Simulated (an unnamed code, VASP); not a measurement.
**Cross-check of In4Ga5N9 (In0.45Ga0.55N, wurtzite) between VASP and the unnamed code**

One calculation is typed for both programs; each brings its own data sets. How far apart do they land? The cell is invented: As first built, before any earlier steps moved the atoms or strained the cell (in the runner's words): 3x3x1 conventional cells of the GaN type (36 atoms: 18 N, 10 Ga, 8 In); Ga/In share their sites, the best of 600 random draws by like-pair counts in two shells; start lattice by linear mixing of the end members' cells; atoms moved at random by 0.02 A. It may not be a known or stable phase. Of the first pair: The structure shown is the end of the unnamed-code relaxation below.

Program: the unnamed code. Level of theory: plane waves, with VASP 6.6.1 beside it; PBE with D3(BJ) and PBE. Results are calculated unless marked as measured.

## Step 1: Starting point

The cell holds 36 atoms: 18 N, 10 Ga and 8 In. Its edges and angles: a = 10.082 Å, b = 10.063 Å, c = 5.420 Å, α = 90.0°, β = 90.0°, γ = 119.8°. It derives from GaN (GaN type, space group 186), repeated 3×3×1. As first built, before any earlier steps moved the atoms or strained the cell (in the runner's words): 3x3x1 conventional cells of the GaN type (36 atoms: 18 N, 10 Ga, 8 In); Ga/In share their sites, the best of 600 random draws by like-pair counts in two shells; start lattice by linear mixing of the end members' cells; atoms moved at random by 0.02 A.

Structure file:

```
N Ga In
1.0
    10.08205    0.02180    0.00116
    -5.02215    8.71972   -0.00261
     0.00063   -0.00126    5.41984
N Ga In
18 10 8
Direct
  0.09150 0.21030 0.35896
  0.23557 0.13188 0.89843
  0.10572 0.55194 0.35842
  0.20458 0.43482 0.89760
  0.09310 0.88350 0.39422
  0.21343 0.76100 0.89585
  0.46552 0.23356 0.36319
  0.56829 0.13166 0.86264
  0.45054 0.54508 0.39542
  0.56737 0.43881 0.86135
  0.45271 0.90833 0.39574
  0.57195 0.78638 0.89478
  0.77197 0.20563 0.36344
  0.88793 0.11017 0.86565
  0.77114 0.56597 0.36246
  0.88520 0.44286 0.90101
  0.79478 0.89820 0.36109
  0.87008 0.76842 0.86220
  0.10271 0.21948 0.99948
  0.10205 0.54775 0.00322
  0.45698 0.23144 0.99682
  0.56416 0.12093 0.49747
  0.56355 0.44471 0.49711
  0.77975 0.22156 0.99716
  0.88563 0.10668 0.49385
  0.77569 0.55583 0.99719
  0.78428 0.89375 0.99720
  0.88094 0.77690 0.49684
  0.22957 0.11914 0.49567
  0.21547 0.43689 0.50067
  0.10257 0.88885 0.99714
  0.21891 0.77614 0.50087
  0.44511 0.54912 0.99689
  0.44966 0.89951 0.99860
  0.56564 0.78310 0.49729
  0.87905 0.43983 0.49784
```

## Step 2: unnamed code: relaxation, PBE with D3(BJ)

The unnamed code runs on its default PAW (the set named soft_2) files.

This run makes the geometry at which the two programs are then compared.

File input.yaml:

```yaml
crystal:
  lattice:
    - [10.15234, 0.01957, 0.00111]
    - [-5.05922, 8.78089, -0.00192]
    - [0.0006, -0.00085, 5.45929]
  atoms:
    - { symbol: "N", position: [0.0917, 0.21071, 0.35899] }
    - { symbol: "N", position: [0.23518, 0.13154, 0.8981] }
    - { symbol: "N", position: [0.10612, 0.55218, 0.35837] }
    - { symbol: "N", position: [0.20475, 0.435, 0.89729] }
    - { symbol: "N", position: [0.09315, 0.88326, 0.39401] }
    - { symbol: "N", position: [0.21353, 0.76111, 0.8954] }
    - { symbol: "N", position: [0.4652, 0.23339, 0.36337] }
    - { symbol: "N", position: [0.56791, 0.1313, 0.86271] }
    - { symbol: "N", position: [0.45067, 0.54523, 0.39543] }
    - { symbol: "N", position: [0.56717, 0.43876, 0.86156] }
    - { symbol: "N", position: [0.45273, 0.90815, 0.39555] }
    - { symbol: "N", position: [0.57196, 0.78637, 0.89469] }
    - { symbol: "N", position: [0.77189, 0.20585, 0.36361] }
    - { symbol: "N", position: [0.88795, 0.11019, 0.86565] }
    - { symbol: "N", position: [0.77108, 0.56576, 0.36269] }
    - { symbol: "N", position: [0.88545, 0.44305, 0.90078] }
    - { symbol: "N", position: [0.79466, 0.89811, 0.36125] }
    - { symbol: "N", position: [0.87029, 0.76857, 0.86221] }
    - { symbol: Ga, position: [0.10288, 0.21979, 0.99969] }
    - { symbol: Ga, position: [0.10235, 0.54796, 0.0035] }
    - { symbol: Ga, position: [0.45685, 0.23138, 0.9968] }
    - { symbol: Ga, position: [0.56394, 0.12069, 0.49736] }
    - { symbol: Ga, position: [0.56339, 0.44468, 0.49714] }
    - { symbol: Ga, position: [0.77952, 0.22167, 0.99719] }
    - { symbol: Ga, position: [0.88573, 0.10678, 0.49336] }
    - { symbol: Ga, position: [0.77554, 0.55574, 0.99722] }
    - { symbol: Ga, position: [0.78411, 0.89354, 0.99724] }
    - { symbol: Ga, position: [0.88106, 0.77697, 0.49671] }
    - { symbol: In, position: [0.22892, 0.11878, 0.49566] }
    - { symbol: In, position: [0.21562, 0.43709, 0.50059] }
    - { symbol: In, position: [0.1026, 0.88857, 0.99739] }
    - { symbol: In, position: [0.21896, 0.77622, 0.50089] }
    - { symbol: In, position: [0.44531, 0.54926, 0.99732] }
    - { symbol: In, position: [0.4497, 0.89922, 0.99884] }
    - { symbol: In, position: [0.56574, 0.78318, 0.49769] }
    - { symbol: In, position: [0.8795, 0.44008, 0.49752] }
kpoints:
  mp_grid: { grid: [2, 2, 4] }
hamiltonian:
  xc: pbe
  dispersion: d3bj
scf:
  occupations: { method: fermi_dirac, width: 0.01 }
output:
  forces: true
  stress: true
relax:
  f_tol: 0.02
  max_steps: 25
  cell: { stress_tol: 0.1 }
```

Launch:

```sh
dft run input.yaml --threads 8 --pin off --max-ram 15360MiB --backend cpu --events-out ev --progress --plain --runs-dir out
```

Numbers of over 12 decimals in the logs are rounded to 6 here.

The log of the run:

```text
The last accepted step is kept in <dir> (removed where the run ends without a failure and the disk answers)
Engine: dft, aarch64-unknown-linux-gnu
Pseudopotentials: kind: paw
Pseudopotential: N, paw, valence charge 5, recommended cutoff 420 eV (normal), N.paw
Pseudopotential: Ga, paw, valence charge 13, recommended cutoff 420 eV (normal), Ga.paw
Pseudopotential: In, paw, valence charge 13, recommended cutoff 420 eV (normal), In.paw
Functional definition: PBE
  parameter kappa = 0.804
  parameter beta = 0.066725
  exchange = pbe_x(kappa = kappa, mu = beta*pi^2/3)
  correlation = pbe_c(beta = beta)
Crystal: 36 atoms, lattice volume = 487.218 Å³
Basis set: ecut = 420 eV, 9481 PW (Γ), exchange–correlation on 144×144×80 points (8 copies of the dense FFT grid, shifted against one another)
Bands: 198, of which v1, the nominal top of the filled ones, is band 162 counted from 1 (161 counted from 0)
Symmetry: 1 space group operations
Space group: P1 (ITA 1), of the structure as read, at distance tolerance 7.9e-5 Å
k-points: 12 of 16 (time reversal used)
Non-local potential: N, projectors of the file, l = 0: 2, l = 1: 2, l = 2: 1
Non-local potential: Ga, projectors of the file, l = 0: 2, l = 1: 2, l = 2: 3, l = 3: 1
Non-local potential: In, projectors of the file, l = 0: 2, l = 1: 2, l = 2: 2, l = 3: 2
PAW form: soft (Blöchl's): semilocal exchange-correlation on the pseudo side does not see the compensation charge
PAW one-centre angular grid: N, 110 points (default); XC on 64 Gauss nodes
PAW one-centre angular grid: Ga, 590 points (default); XC on 64 Gauss nodes
PAW one-centre angular grid: In, 590 points (default); XC on 64 Gauss nodes
Initial density: superposition of atomic densities (neutral atoms: chi_scale 0, normalization atom), corrected by the library's trained network
Initial wavefunctions: pseudopotential atomic-orbital guess
Functional: x = pbe(κ = 0.804, μ = 0.219515), c = pbe(β = 0.066725)
SCF iter   1: F=—  HF=-89539.723603 eV  |F-HF|=—  |Δ(HF+E_count)|=         —  Δρ=2.01e-3  dr2=2.64e-2  ethr=1.77e-3  ⟨swp⟩=6.0  Hψ=8616  notcnv=0  defer=9
preconditioner: auto → Resta (q_TF=auto, 2.549 Å⁻¹)  ε∞=4.8  [insulator: Δε(μ)=0.511 eV  Ē_g=15.517 eV  σ=0.010 eV  W_gap=1.00  n_scr=130 (ndim 8)  ℏωp=30.3 eV  f_vac=0.012  D(μ)=0.00/eV (n_scr^D=0)  ε∞_Penn≈4.8]
SCF iter   2: F=—  HF=-89539.721920 eV  |F-HF|=—  |Δ(HF+E_count)|=   1.68e-3  Δρ=8.71e-4  dr2=2.81e-3  ethr=8.14e-6  ⟨swp⟩=2.1  Hψ=4754  notcnv=0  defer=359
SCF iter   3: F=—  HF=-89539.722226 eV  |F-HF|=—  |Δ(HF+E_count)|=   3.06e-4  Δρ=3.99e-4  dr2=9.33e-4  ethr=8.66e-7  ⟨swp⟩=2.0  Hψ=2673  notcnv=0  defer=359
SCF iter   4: F=—  HF=-89539.722449 eV  |F-HF|=—  |Δ(HF+E_count)|=   2.22e-4  Δρ=1.33e-4  dr2=1.06e-4  ethr=2.88e-7  ⟨swp⟩=2.0  Hψ=2665  notcnv=0  defer=359
SCF iter   5: F=—  HF=-89539.722450 eV  |F-HF|=—  |Δ(HF+E_count)|=   1.41e-6  Δρ=5.80e-5  dr2=1.39e-5  ethr=3.28e-8  ⟨swp⟩=2.4  Hψ=3864  notcnv=0  defer=359
SCF iter   6: F=—  HF=-89539.722155 eV  |F-HF|=—  |Δ(HF+E_count)|=   2.95e-4  Δρ=2.87e-5  dr2=4.47e-6  ethr=4.28e-9  ⟨swp⟩=2.0  Hψ=3957  notcnv=0  defer=359
SCF iter   7: F=—  HF=-89539.722155 eV  |F-HF|=—  |Δ(HF+E_count)|=   3.96e-8  Δρ=7.36e-6  dr2=2.81e-7  ethr=1.38e-9  ⟨swp⟩=2.0  Hψ=3735  notcnv=0  defer=359
SCF iter   8: F=-89539.722155 eV  HF=-89539.722155 eV  |F-HF|=1.80e-8  |Δ(HF+E_count)|=   1.93e-7  Δρ=3.38e-6  dr2=6.60e-8  ethr=3.09e-11  ⟨swp⟩=4.0  Hψ=6950  notcnv=0
SCF 1 converged in 8 iterations: F = -89539.722155 eV  dr2 = 6.60e-8
  greatest PAW one-centre occupation: 0.995 electrons in one spin orbital (limit 2), on the Ga atom at site 24 (counted from 0), in its partial waves of l = 2
relax step   1: F+E_penalty+E_count = -89539.72215477 eV  Δ(F+E_penalty+E_count) = +0.000e0 eV  max|allowed force component| = 6.280e-3 eV/Å  Δτ_max = 0.0000 Å  P = -3.071 GPa  Ω = 487.218 Å³  (8 SCF iters, dr2 threshold 1.00e-7 eV, accepted)
[...]
relax step   5: F+E_penalty+E_count = -89539.82220525 eV  Δ(F+E_penalty+E_count) = -1.117e-3 eV  max|allowed force component| = 7.428e-3 eV/Å  Δτ_max = 0.0025 Å  P = +0.019 GPa  Ω = 477.066 Å³  energy of the carried Pulay correction = +7.827e-4 eV  (6 SCF iters, dr2 threshold 4.90e-8 eV, accepted)
[...]
relax step   6: F+E_penalty+E_count = -89539.82146586 eV  Δ(F+E_penalty+E_count) = +7.394e-4 eV  max|allowed force component| = 7.423e-3 eV/Å  Δτ_max = 0.0000 Å  P = +0.018 GPa  Ω = 477.066 Å³  stress off target by 4.17e-2 GPa  SCF on the basis re-selected at this cell (its energy is not comparable with the rows above)  (4 SCF iters)
basis re-selected at this cell: Δ(F+E_penalty+E_count) = +7.394e-4 eV, ΔP = -0.001 GPa vs the last step (what re-selecting the basis moved, of the pressure what is left beyond the Pulay correction that the steps carried, after the strain that the cell walked since its last selection, with what the two solves' SCF thresholds leave and, on support functions, any second-order correction that the steps lacked; it is no m [...]
SCF converged after 4 iterations
Free energy (F): -89539.821466 eV
Harris-Foulkes:  -89539.821466 eV  (|F-HF|=1.83e-9)
Internal energy: -89539.821466 eV  (E = F + TS)
E sigma→0 (E₀):  -89539.821466 eV
Fermi energy:    9.933417 eV
--- Per-component energies (eV) ---
  E_band       = -78.855110
  E_kinetic    = 5454.171598
  E_local      = -30199.232950  (includes V_loc(G=0)·N_el)
  E_nonlocal   = 8065.411294
  E_hartree    = 13165.482550
  E_xc         = -3480.178526
  E_vxc        = -2734.500719  (∫ρ·V_xc dr)
  E_paw        = -55487.763011  (= ΣΔE_a)
  E_vpaw       = -6995.670069  (= ΣTr[D̂ρ^β])
  E_aug_tail   = 0.001233  (compensation charges beyond the density's cutoff)
  E_ewald      = -27048.553121
  E_disp       = -9.160532  (pairwise vdW)
  E_smearing   = -0.000000  (= −TS)
  E_closure    = -0.000000  (closes the sum)
  Σ components = -89539.821466   (vs F -89539.821466, Δ=0.00e0)
--- Forces (eV/Å), atoms counted from 1 ---
  atom   1  N      0.00089503     0.00077370     0.00110604
  atom   2  N      0.00192729    -0.00092366     0.00126002
  atom   3  N      0.00000883     0.00078431     0.00668491
  atom   4  N     -0.00078397     0.00054738     0.00053772
  atom   5  N      0.00253935     0.00141874     0.00504803
  atom   6  N      0.00067796     0.00102238     0.00231368
  atom   7  N      0.00043853    -0.00083228    -0.00188704
  atom   8  N     -0.00115236    -0.00311295    -0.00216918
  atom   9  N     -0.00258896    -0.00012318     0.00433469
  atom  10  N     -0.00189517     0.00066690    -0.00304458
  atom  11  N     -0.00282471    -0.00112373     0.00389032
  atom  12  N     -0.00247015    -0.00074765     0.00502062
  atom  13  N      0.00021886    -0.00000514    -0.00254553
  atom  14  N      0.00051847     0.00057096    -0.00742323
  atom  15  N      0.00112697     0.00078400    -0.00286119
  atom  16  N      0.00229801     0.00231796    -0.00057622
  atom  17  N     -0.00219669    -0.00142895    -0.00279435
  atom  18  N      0.00322759     0.00068686    -0.00383226
  atom  19  Ga    -0.00059877    -0.00218382     0.00200686
  atom  20  Ga    -0.00012277    -0.00068620    -0.00313457
  atom  21  Ga    -0.00089427     0.00009233     0.00242193
  atom  22  Ga     0.00093341     0.00391624     0.00273567
  atom  23  Ga     0.00267246    -0.00071251     0.00465312
  atom  24  Ga     0.00105371    -0.00297605     0.00361275
[...]
atom  29  In    -0.00112590     0.00249831    -0.00364190
  atom  30  In     0.00107076    -0.00351158    -0.00342162
  atom  31  In    -0.00727513    -0.00056554    -0.00303708
  atom  32  In    -0.00014041    -0.00063074    -0.00545856
  atom  33  In     0.00282722    -0.00103377    -0.00307059
  atom  34  In     0.00177810     0.00282807    -0.00374233
  atom  35  In     0.00592913     0.00208701    -0.00418848
  atom  36  In    -0.00376535    -0.00215843    -0.00101910
  max |Σ_I F_I| component: 4.08e-6 eV/Å
--- Stress (GPa, compression-positive) ---
        0.004142      -0.002502       0.002205
       -0.002502       0.007446       0.002164
        0.002205       0.002164       0.041407
  P = ⅓ Tr σ = 0.0177 GPa (0.177 kbar)
--- Relaxed structure (4 steps of the walk, 4 accepted, 2 SCFs on fresh bases) ---
  F+E_penalty+E_count = -89539.82146586 eV   max|allowed force component| = 7.423e-3 eV/Å   (the final SCF, on the basis selected at the relaxed cell)
  cell:  # Å, volume = 477.0660 Å³
    - [10.082050, 0.021798, 0.00115991]
    - [-5.022147, 8.719721, -0.00261168]
    - [0.00062761, -0.0012643, 5.419842]
  atoms:
    - { symbol: N, position: [0.091502, 0.210298, 0.358956] }
    - { symbol: N, position: [0.235571, 0.131877, 0.898430] }
    - { symbol: N, position: [0.105722, 0.551940, 0.358425] }
    - { symbol: N, position: [0.204576, 0.434823, 0.897596] }
    - { symbol: N, position: [0.093098, 0.883495, 0.394218] }
    - { symbol: N, position: [0.213428, 0.761004, 0.895854] }
    - { symbol: N, position: [0.465524, 0.233558, 0.363191] }
    - { symbol: N, position: [0.568291, 0.131664, 0.862641] }
    - { symbol: N, position: [0.450535, 0.545081, 0.395418] }
    - { symbol: N, position: [0.567373, 0.438810, 0.861348] }
    - { symbol: N, position: [0.452715, 0.908335, 0.395738] }
    - { symbol: N, position: [0.571953, 0.786379, 0.894785] }
    - { symbol: N, position: [0.771972, 0.205632, 0.363444] }
    - { symbol: N, position: [0.887926, 0.110172, 0.865651] }
    - { symbol: N, position: [0.771141, 0.565972, 0.362462] }
    - { symbol: N, position: [0.885204, 0.442864, 0.901013] }
    - { symbol: N, position: [0.794781, 0.898203, 0.361087] }
    - { symbol: N, position: [0.870080, 0.768419, 0.862196] }
    - { symbol: Ga, position: [0.102706, 0.219480, 0.999482] }
    - { symbol: Ga, position: [0.102054, 0.547754, 0.00321758] }
    - { symbol: Ga, position: [0.456976, 0.231440, 0.996816] }
    - { symbol: Ga, position: [0.564163, 0.120929, 0.497466] }
    - { symbol: Ga, position: [0.563552, 0.444712, 0.497112] }
    - { symbol: Ga, position: [0.779752, 0.221556, 0.997157] }
    - { symbol: Ga, position: [0.885626, 0.106676, 0.493848] }
    - { symbol: Ga, position: [0.775690, 0.555828, 0.997192] }
    - { symbol: Ga, position: [0.784283, 0.893748, 0.997205] }
    - { symbol: Ga, position: [0.880936, 0.776898, 0.496839] }
    - { symbol: In, position: [0.229572, 0.119139, 0.495673] }
    - { symbol: In, position: [0.215470, 0.436886, 0.500669] }
    - { symbol: In, position: [0.102571, 0.888849, 0.997143] }
    - { symbol: In, position: [0.218911, 0.776142, 0.500870] }
    - { symbol: In, position: [0.445113, 0.549120, 0.996891] }
    - { symbol: In, position: [0.449661, 0.899513, 0.998599] }
    - { symbol: In, position: [0.565640, 0.783105, 0.497291] }
    - { symbol: In, position: [0.879047, 0.439830, 0.497843] }
```

Run time: 86 s. Hardware: 8 threads of Arm Neoverse V2, shared host; peak memory 3.2 GiB.

In the SCF lines HF is the Harris–Foulkes energy and dr2 the Hartree energy of the density residual, in eV; the loop may stop once dr2 is under the threshold and the program's other checks hold. Hψ counts applications of the Hamiltonian.

(Continued in part 2 of 3.)

[Lines on the potential files, build, host, timing and source positions are cut from VASP's logs without a mark.]

[Logs are printed without paths, hosts, clocks, repeated set-up lines and the standing remarks that a program may print on its own settings, such as how far it seeks lower states.]

[Hosts, paths, dates, database ids (printed as entryN), source tags and the programs' standing remarks are cut or masked in the printed files.]

[VASP runs that did not converge can be left out without a line of their own.]
